Bulk molybdenum disulfide, exfoliated from natural molybdenite, was excited at 532 nm in backscattering at room temperature. The two strongest Raman peaks were assigned to the in-plane $E_{2g}$ and the out-of-plane $A_{1g}$ vibration ("Multiphonon resonant Raman scattering in MoS2", 2014, doi:10.1063/1.4867502). The infrared $A_{2u}$ value is cited there from earlier reflectivity work and is approximate.

```
quantity, as the paper describes it      measured  unit  conditions        method                                                          source
Raman mode: E1_2g at Gamma (in-plane)    384       cm⁻¹  room temperature  Raman scattering, 532 nm; exfoliated natural molybdenite, bulk  this paper
Raman mode: A1g at Gamma (out-of-plane)  409       cm⁻¹  room temperature  Raman scattering, 532 nm; exfoliated natural molybdenite, bulk  this paper
infrared mode: A2u at Gamma              ≈470      cm⁻¹  room temperature  infrared reflectivity; bulk crystal, earlier work               earlier work, as cited there
```

Harmonic calculations with VASP come within 2 % of all three. The largest miss is $A_{2u}$ with PBE+D3(BJ), 6.3 cm⁻¹ too low.

```
quantity                                unit  measured  PBE+D3(BJ): value, miss  r2SCAN: value, miss
E2g in-plane Raman mode (upper)         cm⁻¹  384       380.0, −4.0 (−1.0 %)     381.8, −2.2 (−0.6 %)
A1g out-of-plane Raman mode             cm⁻¹  409       410.3, +1.3 (+0.3 %)     410.6, +1.6 (+0.4 %)
A2u infrared mode (computed TO)         cm⁻¹  ≈470      463.7, −6.3              468.1, −1.9
CPU time of the runs behind the values  min             84 (Xeon 8259CL)         180 (Xeon 6975P)
```

Part of that miss may lie in the reference. If the reflectivity value is longitudinal rather than transverse, it should be set against 465.5 cm⁻¹ in PBE+D3(BJ), which still leaves 4.5 cm⁻¹. Earlier work also assigned part of a double Raman feature at 465 cm⁻¹ to $A_{2u}$. That reading would favour PBE+D3(BJ) and put r2SCAN 3 cm⁻¹ too high, but the paper reassigns the feature to zone-edge phonons. This row cannot rank the two levels.

The shortfall in $E_{2g}$ is firmer evidence, though the paper states neither an error nor a wavenumber calibration, so a small offset cannot be excluded. Temperature does not explain the shortfall: anharmonicity typically lowers optical modes, here by a rough 1 % at room temperature, and laser heating, which the authors limited by reducing the power, would lower them further. Harmonic values should therefore lie above the measured ones. The flake thickness is not given. A very thin flake would have a higher $E_{2g}$ and a lower $A_{1g}$, but the measured separation of 25 cm⁻¹ is the usual bulk figure, against about 19 for a single layer (both recalled).

The settings come next. PBE+D3(BJ) was chosen because its pairwise dispersion term (`IVDW = 12`) holds the layers together at almost no cost beyond PBE. The first step relaxes the cell; the second displaces the atoms (`IBRION = 6`). In the output, $A_{2u}$ is line 2, $A_{1g}$ line 3 and $E_{2g}$ lines 7 and 8.

Input file:

```
=== INCAR.step1 ===
SYSTEM = MoS2
  PREC = Accurate
  ENCUT = 600
  EDIFF = 1E-8
  ISMEAR = 0
  SIGMA = 0.03
  LREAL = .False.
  LASPH = .True.
  NELM = 80
  ALGO = Fast
  ISIF = 3
  LWAVE = .False.
  LCHARG = .False.
  GGA = PE
  IVDW = 12
  KPAR = 2
  IBRION = 2
  NSW = 40
  EDIFFG = -0.002
=== INCAR.step2 ===
SYSTEM = MoS2
  PREC = Accurate
  ENCUT = 600
  EDIFF = 1E-8
  ISMEAR = 0
  SIGMA = 0.03
  LREAL = .False.
  LASPH = .True.
  NELM = 80
  ALGO = Fast
  ISIF = 2
  LWAVE = .False.
  LCHARG = .False.
  GGA = PE
  IVDW = 12
  KPAR = 2
  IBRION = 6
  NFREE = 2
  POTIM = 0.015
  NSW = 1
=== KPOINTS ===
regular mesh
0
Gamma
  12 12 3
  0 0 0
=== POSCAR at the start ===
MoS2
1.0
    3.1487811847      0.0000000000      0.0000000000
   -1.5743905923      2.7269244969      0.0000000000
    0.0000000000      0.0000000000     12.0885171618
  Mo              S
     2     4
Direct
     0.3333333332999970    0.6666666667000030    0.2500000000000000
     0.6666666667000030    0.3333333332999970    0.7500000000000000
     0.3333333332999970    0.6666666667000030    0.6205253139512692
     0.6666666667000030    0.3333333332999970    0.1205253139512692
     0.3333333332999970    0.6666666667000030    0.8794746860487308
     0.6666666667000030    0.3333333332999970    0.3794746860487308
=== PAW datasets ===
Mo_sv S (PBE set)
[the cell comes from an earlier relaxation]
```

Launched with:

```
cp INCAR.step1 INCAR
mpirun -np 2 vasp_std > vasp.out
cp CONTCAR POSCAR
cp INCAR.step2 INCAR
mpirun -np 2 vasp_std > vasp.out
```

Printed output ([...] marks what is left out):

```
--- OSZICAR ---
[last line of the first step]
   8 F= -.46171816E+02 E0= -.46171816E+02  d E =-.966001E-06
--- OUTCAR ---
 The point group associated with its full space group is D_6h.
 Subroutine INISYM returns: Found 24 space group operations
 Found     38 irreducible k-points:
[...]
   1 f  =   14.065987 THz    88.379203 2PiTHz  469.190826 cm-1    58.172222 meV
   2 f  =   13.900302 THz    87.338172 2PiTHz  463.664157 cm-1    57.487003 meV
   3 f  =   12.301138 THz    77.290330 2PiTHz  410.321797 cm-1    50.873396 meV
   4 f  =   12.032476 THz    75.602275 2PiTHz  401.360188 cm-1    49.762299 meV
   5 f  =   11.401913 THz    71.640333 2PiTHz  380.326885 cm-1    47.154503 meV
   6 f  =   11.401913 THz    71.640333 2PiTHz  380.326885 cm-1    47.154503 meV
   7 f  =   11.393495 THz    71.587440 2PiTHz  380.046082 cm-1    47.119688 meV
   8 f  =   11.393495 THz    71.587440 2PiTHz  380.046082 cm-1    47.119688 meV
   9 f  =    8.527550 THz    53.580176 2PiTHz  284.448444 cm-1    35.267096 meV
  10 f  =    8.527550 THz    53.580176 2PiTHz  284.448444 cm-1    35.267096 meV
  11 f  =    8.432405 THz    52.982360 2PiTHz  281.274739 cm-1    34.873607 meV
  12 f  =    8.432405 THz    52.982360 2PiTHz  281.274739 cm-1    34.873607 meV
  13 f  =    1.877929 THz    11.799377 2PiTHz   62.640975 cm-1     7.766488 meV
  14 f  =    1.076704 THz     6.765131 2PiTHz   35.914979 cm-1     4.452888 meV
  15 f  =    1.076704 THz     6.765131 2PiTHz   35.914979 cm-1     4.452888 meV
  16 f/i=    0.000375 THz     0.002354 2PiTHz    0.012500 cm-1     0.001550 meV
  17 f/i=    0.000375 THz     0.002354 2PiTHz    0.012500 cm-1     0.001550 meV
  18 f/i=    0.000494 THz     0.003107 2PiTHz    0.016495 cm-1     0.002045 meV
```

The run used 46 min of wall time (84 min of CPU time) on 2 MPI ranks of Intel Xeon Platinum 8259CL at 2.50GHz (Skylake/Cascade Lake), shared host; peak memory 1.2 GiB.

The three acoustic modes lie within 0.02 cm⁻¹ of zero, which is a necessary check but no proof of converged forces. In a semiconductor this mesh and smearing are unlikely to shift optical modes by several cm⁻¹. Spin–orbit coupling is missing, but should matter little for these force constants.

Geometry has the wrong sign too. The usual room-temperature cell, as recalled, has $a = 3.16$ and $c = 12.3$ Å; PBE+D3(BJ) gives 3.149 and 12.09 Å. A compressed layer should vibrate faster, yet $E_{2g}$ is slow. The likeliest cause left is the known tendency of PBE to make bonds too soft.

If so, why does $A_{1g}$ come out right? In $A_{1g}$ the facing sulfur planes of neighbouring layers move against each other; in its silent partner $B_{2u}$ they move together. The difference between the two therefore shows how much the neighbouring layer stiffens the mode. It is about 9 cm⁻¹ in PBE+D3(BJ), where the layers sit too close. The good $A_{1g}$ is thus probably a soft layer compensated by too strong a contact. $A_{2u}$, in which the facing planes also move together, gets no such help, and it does come out low, as far as its approximate reference can tell.

The second level tests this from the other side. r2SCAN is expected to describe the bonds within a layer better, but it lacks long-range dispersion. Here $E_{2g}$ is lines 5 and 6, having changed places with its infrared partner.

The input, as changes against the previous one (- removed, + added):

```diff
-INCAR.step1: ALGO = Fast
+INCAR.step1: ALGO = Normal
-INCAR.step1: GGA = PE
-INCAR.step1: IVDW = 12
+INCAR.step1: LMIXTAU = T
+INCAR.step1: METAGGA = R2SCAN
-INCAR.step2: ALGO = Fast
+INCAR.step2: ALGO = Normal
-INCAR.step2: GGA = PE
-INCAR.step2: IVDW = 12
+INCAR.step2: LMIXTAU = T
+INCAR.step2: METAGGA = R2SCAN
-POSCAR: 3.14878 0.00000 0.00000
-POSCAR: -1.57439 2.72692 0.00000
-POSCAR: 0.00000 0.00000 12.08852
+POSCAR: 3.18532 0.00000 0.00000
+POSCAR: -1.59266 2.75857 0.00000
+POSCAR: 0.00000 0.00000 12.96427
-POSCAR: 0.33333 0.66667 0.62053
-POSCAR: 0.66667 0.33333 0.12053
-POSCAR: 0.33333 0.66667 0.87947
-POSCAR: 0.66667 0.33333 0.37947
+POSCAR: 0.33333 0.66667 0.63025
+POSCAR: 0.66667 0.33333 0.13025
+POSCAR: 0.33333 0.66667 0.86975
+POSCAR: 0.66667 0.33333 0.36975
```

Launched with:

```
cp INCAR.step1 INCAR
mpirun -np 2 vasp_std > vasp.out
cp CONTCAR POSCAR
cp INCAR.step2 INCAR
mpirun -np 2 vasp_std > vasp.out
```

Printed output ([...] marks what is left out):

```
--- OSZICAR ---
[last line of the first step]
   1 F= -.90083331E+02 E0= -.90083331E+02  d E =-.900833E+02
--- OUTCAR ---
 The point group associated with its full space group is D_6h.
 Subroutine INISYM returns: Found 24 space group operations
 Found     38 irreducible k-points:
[...]
   1 f  =   14.086029 THz    88.505133 2PiTHz  469.859367 cm-1    58.255111 meV
   2 f  =   14.032873 THz    88.171140 2PiTHz  468.086251 cm-1    58.035272 meV
   3 f  =   12.309793 THz    77.344713 2PiTHz  410.610509 cm-1    50.909192 meV
   4 f  =   12.245749 THz    76.942312 2PiTHz  408.474229 cm-1    50.644327 meV
   5 f  =   11.445411 THz    71.913638 2PiTHz  381.777817 cm-1    47.334395 meV
   6 f  =   11.445411 THz    71.913638 2PiTHz  381.777817 cm-1    47.334395 meV
   7 f  =   11.443230 THz    71.899937 2PiTHz  381.705079 cm-1    47.325377 meV
   8 f  =   11.443230 THz    71.899937 2PiTHz  381.705079 cm-1    47.325377 meV
   9 f  =    8.512706 THz    53.486912 2PiTHz  283.953321 cm-1    35.205709 meV
  10 f  =    8.512706 THz    53.486912 2PiTHz  283.953321 cm-1    35.205709 meV
  11 f  =    8.478921 THz    53.274634 2PiTHz  282.826374 cm-1    35.065985 meV
  12 f  =    8.478921 THz    53.274634 2PiTHz  282.826374 cm-1    35.065985 meV
  13 f  =    1.043807 THz     6.558431 2PiTHz   34.817644 cm-1     4.316836 meV
  14 f  =    0.645902 THz     4.058320 2PiTHz   21.544962 cm-1     2.671234 meV
  15 f  =    0.645902 THz     4.058320 2PiTHz   21.544962 cm-1     2.671234 meV
  16 f/i=    0.000053 THz     0.000331 2PiTHz    0.001757 cm-1     0.000218 meV
  17 f/i=    0.000053 THz     0.000331 2PiTHz    0.001757 cm-1     0.000218 meV
  18 f/i=    0.000332 THz     0.002084 2PiTHz    0.011063 cm-1     0.001372 meV
```

Time: 1.5 h of wall time (3.1 h of CPU time) on 2 MPI ranks of Intel Xeon 6975P-C (Granite Rapids), shared host; peak memory 1.3 GiB.

The Mo–S bonds are longer than in PBE+D3(BJ), 2.407 against 2.399 Å, yet $B_{2u}$ rises from 401.4 to 408.5 cm⁻¹, and the difference between $A_{1g}$ and $B_{2u}$ shrinks to 2.1 cm⁻¹. This points to a stiffer layer and a weaker contact. The stiffening does not reach every mode: $E_{1g}$, which the paper lists at 286 cm⁻¹ and hardly sees in backscattering, comes out at 284.4 with PBE+D3(BJ) and 284.0 with r2SCAN. The remaining shortfall in $E_{2g}$ has a plausible source in the cell: $a$ is 3.185 Å, 0.8 % above the recalled value, which should lower the mode by roughly 1 to 2 %. r2SCAN phonons at the measured cell would check this.

Plain PBE phonons would have isolated the effect of the dispersion term, but they did not finish in time; nor did those with LDA and rev-vdW-DF2. For r2SCAN there is no linear-response run, hence no longitudinal modes. The two phonon runs took a few CPU hours at most, on different processors, so their relative price stays open.

The three compared modes test only weakly how the layers are held together. The rigid-layer shear mode does, and the paper quotes it at 32 cm⁻¹, outside its own measuring range. PBE+D3(BJ) gives 35.9 cm⁻¹, too high, as its short $c$ suggests. r2SCAN gives 21.5 cm⁻¹, a third too low, with $c$ stretched to 12.96 Å: its close agreement on the other modes, which depend mostly on the bonds within a layer, does not mean that it describes the stacking well.

4 further measured values of the paper are not compared: no like quantity was computed, the conditions lie outside the computed range, the units could not be converted, or the value follows from others.
